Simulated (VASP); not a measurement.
# Ni, self-consistent run: which settings are enough?

Ni, I4/mmm (no. 139), 1 atom in the cell. PBE, DFT+U; PAW potentials Ni (PBE set). VASP 6.6.1.

Wanted: stress within 0.2 GPa; site moments within 0.03 μB.

What the run is for: stress; Accuracy asked: standard.

POSCAR:
```
Ni
1.0
    0.0000000000      1.7375729330      1.7549486623
    1.7375729330      0.0000000000      1.7549486623
    1.7375729330      1.7375729330      0.0000000000
Ni
1
Direct
    0.0000000000      0.0000000000      0.0000000000
```

The series start from Plane-wave cutoff (eV): 350; Smearing width (eV): 0.1; k-point mesh: 18 × 18 × 18; Bands in all (NBANDS): 16; Use of symmetry (ISYM): defaults; Density mixing: defaults. Each series keeps the choices made before it, and each single choice may use up half of a tolerance.

## Plane-wave cutoff (eV)

| Plane-wave cutoff (eV) | Stress, largest deviation (GPa) | Site moments, largest deviation (μB) | SCF iterations | Time (s) |
|---|---|---|---|---|
| 220 | 38.24 | 0.023 | 21 | 35 |
| 270 | 1.19 | 0.000 | 18 | 41 |
| 310 | 0.95 | 0.001 | 18 | 46 |
| 350 | 2.24 | 0.001 | 18 | 58 |
| 400 | 1.79 | 0.000 | 17 | 58 |
| 470 | 0.21 | 0.000 | 17 | 127 |
| 570 | 0.06 | 0.000 | 17 | 150 |
| 710 (reference) | 0.00 | 0.000 | 17 | 159 |

Chosen: 570, the loosest value from which every tighter one stays within half of the tolerance.

## Smearing width (eV)

| Smearing width (eV) | Stress, largest deviation (GPa) | Site moments, largest deviation (μB) | SCF iterations | Time (s) |
|---|---|---|---|---|
| 0.4 | 0.07 | 0.007 | 16 | 145 |
| 0.3 | 0.11 | 0.005 | 16 | 148 |
| 0.2 | 0.11 | 0.001 | 18 | 183 |
| 0.15 | 0.12 | 0.000 | 18 | 159 |
| 0.1 | 0.10 | 0.001 | 17 | 150 |
| 0.05 (reference) | 0.00 | 0.000 | 19 | 182 |

Chosen: 0.05; the next looser run is off by more than half of the tolerance, so convergence isn't shown beyond this value.

These runs use the 18 × 18 × 18 mesh, and narrower widths need denser meshes.

## k-point mesh

| k-point mesh | Stress, largest deviation (GPa) | Site moments, largest deviation (μB) | SCF iterations |
|---|---|---|---|
| 6 × 6 × 6 | 2.49 | 0.169 | 41 |
| 7 × 7 × 7 | 0.48 | 0.065 | 19 |
| 9 × 9 × 9 | 1.55 | 0.083 | 15 |
| 12 × 12 × 12 | 0.77 | 0.033 | 19 |
| 15 × 15 × 15 | 0.31 | 0.016 | 20 |
| 18 × 18 × 18 | 0.39 | 0.011 | 19 |
| 21 × 21 × 21 | 0.07 | 0.008 | 18 |
| 25 × 25 × 25 | 0.22 | 0.012 | 20 |
| 30 × 30 × 30 (reference) | 0.00 | 0.000 | 16 |

Chosen: 30 × 30 × 30; the next looser run is off by more than half of the tolerance, so convergence isn't shown beyond this value.

## Bands in all (NBANDS)

| Bands in all (NBANDS) | Stress, largest deviation (GPa) | Site moments, largest deviation (μB) | SCF iterations |
|---|---|---|---|
| 8 | 0.02 | 0.000 | 16 |
| 9 | 0.03 | 0.000 | 16 |
| 11 | 0.02 | 0.000 | 16 |
| 13 | 0.01 | 0.000 | 16 |
| 16 | 0.01 | 0.000 | 16 |
| 25 (reference) | 0.00 | 0.000 | 16 |

Chosen: 8.

## Use of symmetry (ISYM)

| Use of symmetry (ISYM) | Stress, largest deviation (GPa) | Site moments, largest deviation (μB) | SCF iterations | Time (s) |
|---|---|---|---|---|
| defaults | 0.00 | 0.000 | 16 | 316 |
| ISYM=1 | 0.00 | 0.000 | 16 | 263 |
| ISYM=0 | 0.02 | 0.000 | 18 | 2328 |
| ISYM=-1 | ran out of time | ran out of time | 16 | 3660 |

Chosen: defaults; no other choice that stays within half of the tolerance saves 30 % of the time.

## Density mixing

| Density mixing | Stress, largest deviation (GPa) | Site moments, largest deviation (μB) | SCF iterations | Time (s) |
|---|---|---|---|---|
| defaults | 0.00 | 0.000 | 16 | 316 |
| AMIX=0.2 BMIX=0.0001 AMIX_MAG=0.8 BMIX_MAG=0.0001 | 0.06 | 0.000 | 19 | 304 |
| AMIX_MAG=0.8 | 0.06 | 0.000 | 17 | 259 |
| AMIX_MAG=0.4 BMIX_MAG=0.0001 | 0.07 | 0.000 | 18 | 299 |
| AMIX=0.1 AMIX_MAG=0.4 | 0.05 | 0.000 | 23 | 340 |
| BMIX=0.0001 | 0.04 | 0.000 | 16 | 260 |
| MIXPRE=0 | 0.03 | 0.000 | 17 | 264 |
| AMIX=0.1 | 0.05 | 0.000 | 23 | 357 |

Chosen: defaults.

## All choices together

| Input | Stress, largest deviation (GPa) | Site moments, largest deviation (μB) | Time (s) |
|---|---|---|---|
| the program's defaults (naive) | 1.58 | 0.059 | 2.5 |
| chosen settings | 0.04 | 0.000 | 316 |
| reference settings throughout | 0.00 | 0.000 | 1016 |

The chosen settings stay within the tolerance of the reference run, but the reference itself isn't shown to be converged in: Smearing width (eV), k-point mesh.

Values of the reference run: Stress: -4.551, 0, 0, 0, -4.551, 0, 0, 0, -5.887 GPa; Site moments: 0.816 μB.

## The input

INCAR:
```
GGA = PE
ISPIN = 2
MAGMOM = 1
LORBIT = 11
LDAU = T
LDAUTYPE = 2
LDAUL = 2
LDAUU = 6
LDAUJ = 0
ISMEAR = 1
SIGMA = 0.05
LWAVE = F
LCHARG = F
ISIF = 2
PREC = Accurate
LASPH = T
LREAL = F
ALGO = Normal
EDIFF = 1E-6
NELM = 200
GGA_COMPAT = F
ENCUT = 570
LMAXMIX = 4
NBANDS = 8
```

KPOINTS:
```
Automatic mesh
0
Gamma
  30 30 30
  0 0 0
```

Commands:
```
cat potpaw_PBE.64/Ni/POTCAR > POTCAR
mpirun -np 1 vasp_std > vasp.out
```

The chosen input took VASP 6.6.1 316 s on 1 core (Intel Xeon Platinum 8488C (Sapphire Rapids)), a shared host.

## An input that fails: mixing far too strong

What the run shows: internal error in RAD_INT: RHOPS /= RHOAE If you are not a developer, you should not encounter this problem. Please submit a bug report.

Changes against the starting input:
```
- NELM = 200
+ NELM = 66
+ IMIX = 1
+ AMIX = 1.5
+ BMIX = 0.0001
```
